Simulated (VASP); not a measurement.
# BeCr3 (Pm-3m) in VASP: reference runs, part 2 of 2

VASP 6.6.1. The steps go on from the part before.

### Step 3. Single point, PBE, collinear spin, ferromagnetic start (atoms moved at random, drawn with an rms of 0.05 Å)

Contents of INCAR:

```
PREC = Accurate
ENCUT = 520
EDIFF = 1E-7
ISMEAR = -1
SIGMA = 0.05
LREAL = F
LASPH = T
NELM = 150
ALGO = Normal
ISIF = 2
LWAVE = F
LCHARG = F
ISPIN = 2
MAGMOM = 3 3 3 0
LORBIT = 11
LMAXMIX = 4
GGA = PE
NBANDS = 31
```

Contents of KPOINTS:

```
regular mesh
0
Gamma
  8 8 8
```

Contents of POSCAR:

```
BeCr3
1.0
    3.5112140000      0.0000000000      0.0000000000
    0.0000000000      3.5112140000      0.0000000000
    0.0000000000      0.0000000000      3.5112140000
Cr Be
3 1
Direct
    0.5097180000      0.5103870000     -0.0030340000
    0.4974220000     -0.0074330000      0.5098660000
    0.0136720000      0.4897250000      0.5062910000
   -0.0042440000      0.0040000000     -0.0071650000
```

Potentials or basis: VASP PAW PBE potentials, release 64 (Cr_pv, Be).

On the command line:

```bash
$ cat potpaw_PBE.64/Cr_pv/POTCAR potpaw_PBE.64/Be/POTCAR > POTCAR
$ mpirun -np 1 vasp_std > vasp.out
```

OUTCAR:

```text
PREC = Accurate
   ENCUT = 520
   EDIFF = 1E-7
   ISMEAR = -1
   LREAL = F
   LASPH = T
   NELM = 150
   ISIF = 2
   ISPIN = 2
   LORBIT = 11
   GGA = PE

 ion  position               nearest neighbor table
   1  0.510  0.510  0.997-   2 2.41   4 2.43   3 2.45   4 2.46   3 2.47   2 2.47   2 2.50   3 2.50
                             4 2.50   3 2.52   4 2.53   2 2.56
   2  0.497  0.993  0.510-   1 2.41   3 2.44   4 2.44   4 2.45   3 2.45   1 2.47   1 2.50   3 2.52
                             4 2.52   4 2.53   3 2.53   1 2.56
   3  0.014  0.490  0.506-   4 2.41   2 2.44   2 2.45   1 2.45   1 2.47   4 2.48   4 2.49   1 2.50
                             2 2.52   1 2.52   2 2.53   4 2.55
   4  0.996  0.004  0.993-   3 2.41   1 2.43   2 2.44   2 2.45   1 2.46   3 2.48   3 2.49   1 2.50
                             2 2.52   2 2.53   1 2.53   3 2.55

  LATTYP: Found a simple cubic cell.
 ALAT       =     3.5112140000

  Lattice vectors:

 A1 = (   3.5112140000,   0.0000000000,   0.0000000000)
 A2 = (   0.0000000000,   3.5112140000,   0.0000000000)
 A3 = (   0.0000000000,   0.0000000000,   3.5112140000)

Analysis of symmetry for initial positions (statically):
=====================================================================
 Subroutine PRICEL returns:
 Original cell was already a primitive cell.

 Routine SETGRP: Setting up the symmetry group for a
 simple cubic supercell.

 Subroutine GETGRP returns: Found  1 space group operations
 (whereof  1 operations were pure point group operations)
 out of a pool of 48 trial point group operations.

The static configuration has the point symmetry C_1 .

Analysis of symmetry for dynamics (positions and initial velocities):
=====================================================================
 Subroutine PRICEL returns:
 Original cell was already a primitive cell.

 Routine SETGRP: Setting up the symmetry group for a
 simple cubic supercell.

 Subroutine GETGRP returns: Found  1 space group operations
 (whereof  1 operations were pure point group operations)
 out of a pool of 48 trial point group operations.

The dynamic configuration has the point symmetry C_1 .

Analysis of structural, dynamic, and magnetic symmetry:
=====================================================================
 Subroutine PRICEL returns:
 Original cell was already a primitive cell.

 Routine SETGRP: Setting up the symmetry group for a
 simple cubic supercell.

 Subroutine GETGRP returns: Found  1 space group operations
 (whereof  1 operations were pure point group operations)
 out of a pool of 48 trial point group operations.

The overall configuration has the point symmetry C_1 .

 Subroutine INISYM returns: Found  1 space group operations
 (whereof  1 operations are pure point group operations),
 and found     1 'primitive' translations

----------------------------------------------------------------------------------------

                                     Primitive cell

  volume of cell :      43.2884

  direct lattice vectors                    reciprocal lattice vectors
     3.511214000  0.000000000  0.000000000     0.284801781  0.000000000  0.000000000
     0.000000000  3.511214000  0.000000000     0.000000000  0.284801781  0.000000000
     0.000000000  0.000000000  3.511214000     0.000000000  0.000000000  0.284801781
[... 89 lines left out ...]
   LREAL  =      F    real-space projection
   EDIFFG = 0.1E-05   stopping-criterion for IOM
   NSW    =      0    number of steps for IOM
   IBRION =     -1    ionic relax: 0-MD 1-quasi-New 2-CG
   NFREE  =      0    steps in history (QN), initial steepest desc. (CG)
   ISIF   =      2    stress and relaxation
   ISYM   =      2    0-nonsym 1-usesym 2-fastsym
   POTIM  = 0.5000    time-step for ionic-motion
   TEBEG  =    0.0;   TEEND  =   0.0 temperature during run
   PSTRESS=    0.0 pullay stress
   NELECT =      38.0000    total number of electrons
   NUPDOWN=      -1.0000    fix difference up-down
   EMIN   =  10.00;   EMAX   =-10.00  energy-range for DOS
   EFERMI =   0.00;   METHOD = LEGACY
   ISMEAR =    -1;   SIGMA  =   0.05  broadening in eV -4-tet -1-fermi 0-gaus
   EFERMI_NEDOS =   21; number of points for ismear=-14 and -15
   IALGO  =     38    algorithm
   IMIX   =      4    mixing-type and parameters
     AMIX     =   0.40;   BMIX     =  1.00
     AMIX_MAG =   1.60;   BMIX_MAG =  1.00
  volume/ion in A,a.u.               =      10.82        73.03
  Fermi-wavevector in a.u.,A,eV,Ry     =   1.567516  2.962176 33.430975  2.457107
  Thomas-Fermi vector in A             =   2.669684
   LORBIT       =     11    0 simple, 1 ext, 2 COOP (PROOUT), +10 PAW based schemes
   GGA     = PE    functional components
   LHFCALC =     F    Hartree Fock is set to
   AEXX    =    0.0000 exact exchange contribution
   IVDW    =     0    specifies the selected vdW correction
   LEPSILON=     F    determine dielectric tensor
   LRPA    =     F    only Hartree local field effects (RPA)
 spin polarized calculation
  energy-cutoff  :      520.00
  volume of cell :       43.29
 maximum number of plane-waves:      1189
 NGX is ok and might be reduce to    28
   NGX = 13   NGY = 13   NGZ = 13

 number of electron      38.0000000 magnetization       0.0000105

 number of electron      38.0000000 magnetization      -0.0000077

 Free energy of the ion-electron system (eV)
  ---------------------------------------------------
  ext. energy  EPLUGINS =         0.00000000
  ---------------------------------------------------
  free energy    TOTEN  =       -31.79214724 eV

  energy without entropy =      -31.76841880  energy(sigma->0) =      -31.78028302

 E-fermi :   9.8513     XC(G=0): -12.9832

 val. band max:        9.8464094979   @ k =   0.0000   0.3750   0.0000
 cond. band min:       9.8674541089   @ k =   0.3750   0.0000   0.0000
 fundamental gap:      0.0210446110
 Fermi energy:         9.8512918839

 spin component 1

 k-point     1 :       0.0000    0.0000    0.0000
  band No.  band energies     occupation
      1     -33.5020      1.00000
      2     -33.4944      1.00000
      3     -33.4884      1.00000
      4     -33.0274      1.00000
      5     -33.0210      1.00000
      6     -33.0179      1.00000
[... 805 lines left out ...]
     30      17.2078      0.00000
     31      17.2167      0.00000

 [... further k-points ...]

 spin component 2

 k-point     1 :       0.0000    0.0000    0.0000
  band No.  band energies     occupation
      1     -33.5020      1.00000
      2     -33.4944      1.00000
      3     -33.4885      1.00000
      4     -33.0273      1.00000
      5     -33.0210      1.00000
      6     -33.0179      1.00000
[... 805 lines left out ...]
     30      17.2079      0.00000
     31      17.2165      0.00000

 [... further k-points ...]

------------------------ aborting loop because EDIFF is reached ----------------------------------------

  FORCE on cell =-STRESS in cart. coord.  units (eV):
  Direction    XX          YY          ZZ          XY          YZ          ZX
  --------------------------------------------------------------------------------------
  -------------------------------------------------------------------------------------
  Total       -0.1314619     -0.0468835     -0.0952195      0.0643747     -0.0355426     -0.0003592
  in kB       -4.8656239     -1.7352355     -3.5242344      2.3826151     -1.3154917     -0.0132928
  external PRESSURE =      -3.3750312 kB  Pullay stress =       0.0000000 kB

 VOLUME and BASIS-vectors are now :
 -----------------------------------------------------------------------------
  energy-cutoff  :      520.00
  volume of cell :       43.29
      direct lattice vectors                 reciprocal lattice vectors
     3.511214000  0.000000000  0.000000000     0.284801781  0.000000000  0.000000000
     0.000000000  3.511214000  0.000000000     0.000000000  0.284801781  0.000000000
     0.000000000  0.000000000  3.511214000     0.000000000  0.000000000  0.284801781

 POSITION                                       TOTAL-FORCE (eV/Angst)
 -----------------------------------------------------------------------------------
      1.78973      1.79208      3.50056        -0.240559     -0.556414      0.352418
      1.74656      3.48512      1.79025         0.338805      0.247623     -0.475568
      0.04801      1.71953      1.77770        -0.324233      0.423014     -0.307111
      3.49631      0.01404      3.48606         0.225987     -0.114224      0.430261
 -----------------------------------------------------------------------------------
    total drift:                               -0.000064     -0.000014      0.000031

  FREE ENERGIE OF THE ION-ELECTRON SYSTEM (eV)
  ---------------------------------------------------
  free  energy   TOTEN  =       -31.7921472357 eV

  energy  without entropy=      -31.7684187970  energy(sigma->0) =      -31.78028302

 total charge

# of ion       s       p       d       tot
------------------------------------------
    1        0.428   6.372   4.260  11.060
    2        0.428   6.372   4.263  11.063
    3        0.427   6.372   4.259  11.058
    4        0.445   0.728   0.000   1.174
--------------------------------------------------
tot          1.728  19.844  12.782  34.354

 magnetization (x)

# of ion       s       p       d       tot
------------------------------------------
    1        0.000   0.000   0.000   0.000
    2       -0.000  -0.000  -0.000  -0.000
    3        0.000   0.000   0.000   0.000
    4       -0.000   0.000   0.000   0.000
--------------------------------------------------
tot          0.000   0.000  -0.000  -0.000
```

OSZICAR:

```text
N       E                     dE             d eps       ncg     rms          rms(c)
DAV:   1     0.442023028339E+03    0.44202E+03   -0.21314E+04 32456   0.147E+03
DAV:   2    -0.153642984337E+02   -0.45739E+03   -0.43966E+03 32394   0.451E+02
[... 11 lines left out ...]
DAV:  14    -0.317921592173E+02   -0.83158E-05   -0.50882E-05 40182   0.513E-02    0.280E-02
DAV:  15    -0.317921508746E+02    0.83427E-05   -0.95852E-06 37349   0.207E-02    0.115E-02
DAV:  16    -0.317921480429E+02    0.28317E-05   -0.19369E-06 36077   0.121E-02    0.399E-03
DAV:  17    -0.317921475046E+02    0.53829E-06   -0.24473E-07 29791   0.461E-03    0.171E-03
DAV:  18    -0.317921472689E+02    0.23575E-06   -0.52343E-08 22770   0.192E-03    0.516E-04
DAV:  19    -0.317921472357E+02    0.33194E-07   -0.14762E-08 22553   0.950E-04
   1 F= -.31792147E+02 E0= -.31780283E+02  d E =-.237284E-01  mag=    -0.0000
```

stdout:

```text
POSCAR found type information on POSCAR CrBe
 POSCAR found :  2 types and       4 ions
 scaLAPACK will be used
 LDA part: xc-table for (Slater+PW92), standard interpolation
 POSCAR, INCAR and KPOINTS ok, starting setup
 FFT: planning ... GRIDC
 FFT: planning ... GRID_SOFT
 FFT: planning ... GRID
 WAVECAR not read
 entering main loop
```

Wall time 7.9 min (1 thread of Intel Xeon Platinum 8488C (Sapphire Rapids), shared host); peak memory 0.54 GiB.

What came out:

```
Free energy                                           : -31.7921 eV
Pressure                                              : -0.3 GPa
Largest force                                         : 0.701 eV/Å
Band gap on the k mesh                                : none (metal or under the smearing width)
Net moment                                            : 0.00 μB per cell
Valence electrons inside the program's atomic spheres : Cr 11.06; Be 1.17
```

Forces on the atoms (eV/Å):
```
Cr  -0.241 -0.556  0.352
Cr   0.339  0.248 -0.476
Cr  -0.324  0.423 -0.307
Be   0.226 -0.114  0.430
```

Stress tensor (GPa, compression positive):
```
-0.49  0.24  0.00
 0.24 -0.17 -0.13
 0.00 -0.13 -0.35
```

Levels at points of the mesh, in eV from the Fermi level:
Spin up:
```
           k point  band 17  band 18  band 19  band 20  band 21  band 22
(0.00, 0.00, 0.00)     0.56     0.59     0.61     1.62     1.65     1.76
(0.50, 0.00, 0.00)    -0.78    -0.77    -0.18    -0.11     0.41     0.73
(0.00, 0.50, 0.00)    -0.78    -0.76    -0.15    -0.12     0.34     0.72
(0.00, 0.00, 0.50)    -0.78    -0.75    -0.18    -0.14     0.40     0.77
(0.50, 0.50, 0.00)    -1.69    -0.64    -0.58     0.31     0.33     0.37
(0.00, 0.50, 0.50)    -1.68    -0.62    -0.60     0.31     0.36     0.37
(0.50, 0.00, 0.50)    -1.69    -0.63    -0.59     0.31     0.34     0.39
(0.50, 0.50, 0.50)    -0.82    -0.80    -0.77     0.48     0.50     0.52
```
Spin down:
```tsv
k point	band 16	band 17	band 18	band 19	band 20	band 21	band 22	band 23
(0.00, 0.00, 0.00)	-2.91	0.56	0.59	0.61	1.62	1.65	1.76	1.92
(0.50, 0.00, 0.00)	-1.41	-0.78	-0.77	-0.18	-0.11	0.41	0.73	0.78
(0.00, 0.50, 0.00)	-1.41	-0.78	-0.76	-0.15	-0.12	0.34	0.72	0.80
(0.00, 0.00, 0.50)	-1.40	-0.78	-0.75	-0.18	-0.14	0.40	0.77	0.79
(0.50, 0.50, 0.00)	-1.71	-1.69	-0.64	-0.58	0.31	0.33	0.37	1.21
(0.00, 0.50, 0.50)	-1.70	-1.68	-0.62	-0.60	0.31	0.36	0.37	1.16
(0.50, 0.00, 0.50)	-1.70	-1.69	-0.63	-0.59	0.31	0.34	0.39	1.13
(0.50, 0.50, 0.50)	-0.98	-0.82	-0.80	-0.77	0.48	0.50	0.52	1.03
```

Caveat: the starting moments collapsed, and a magnetic state may lie lower.
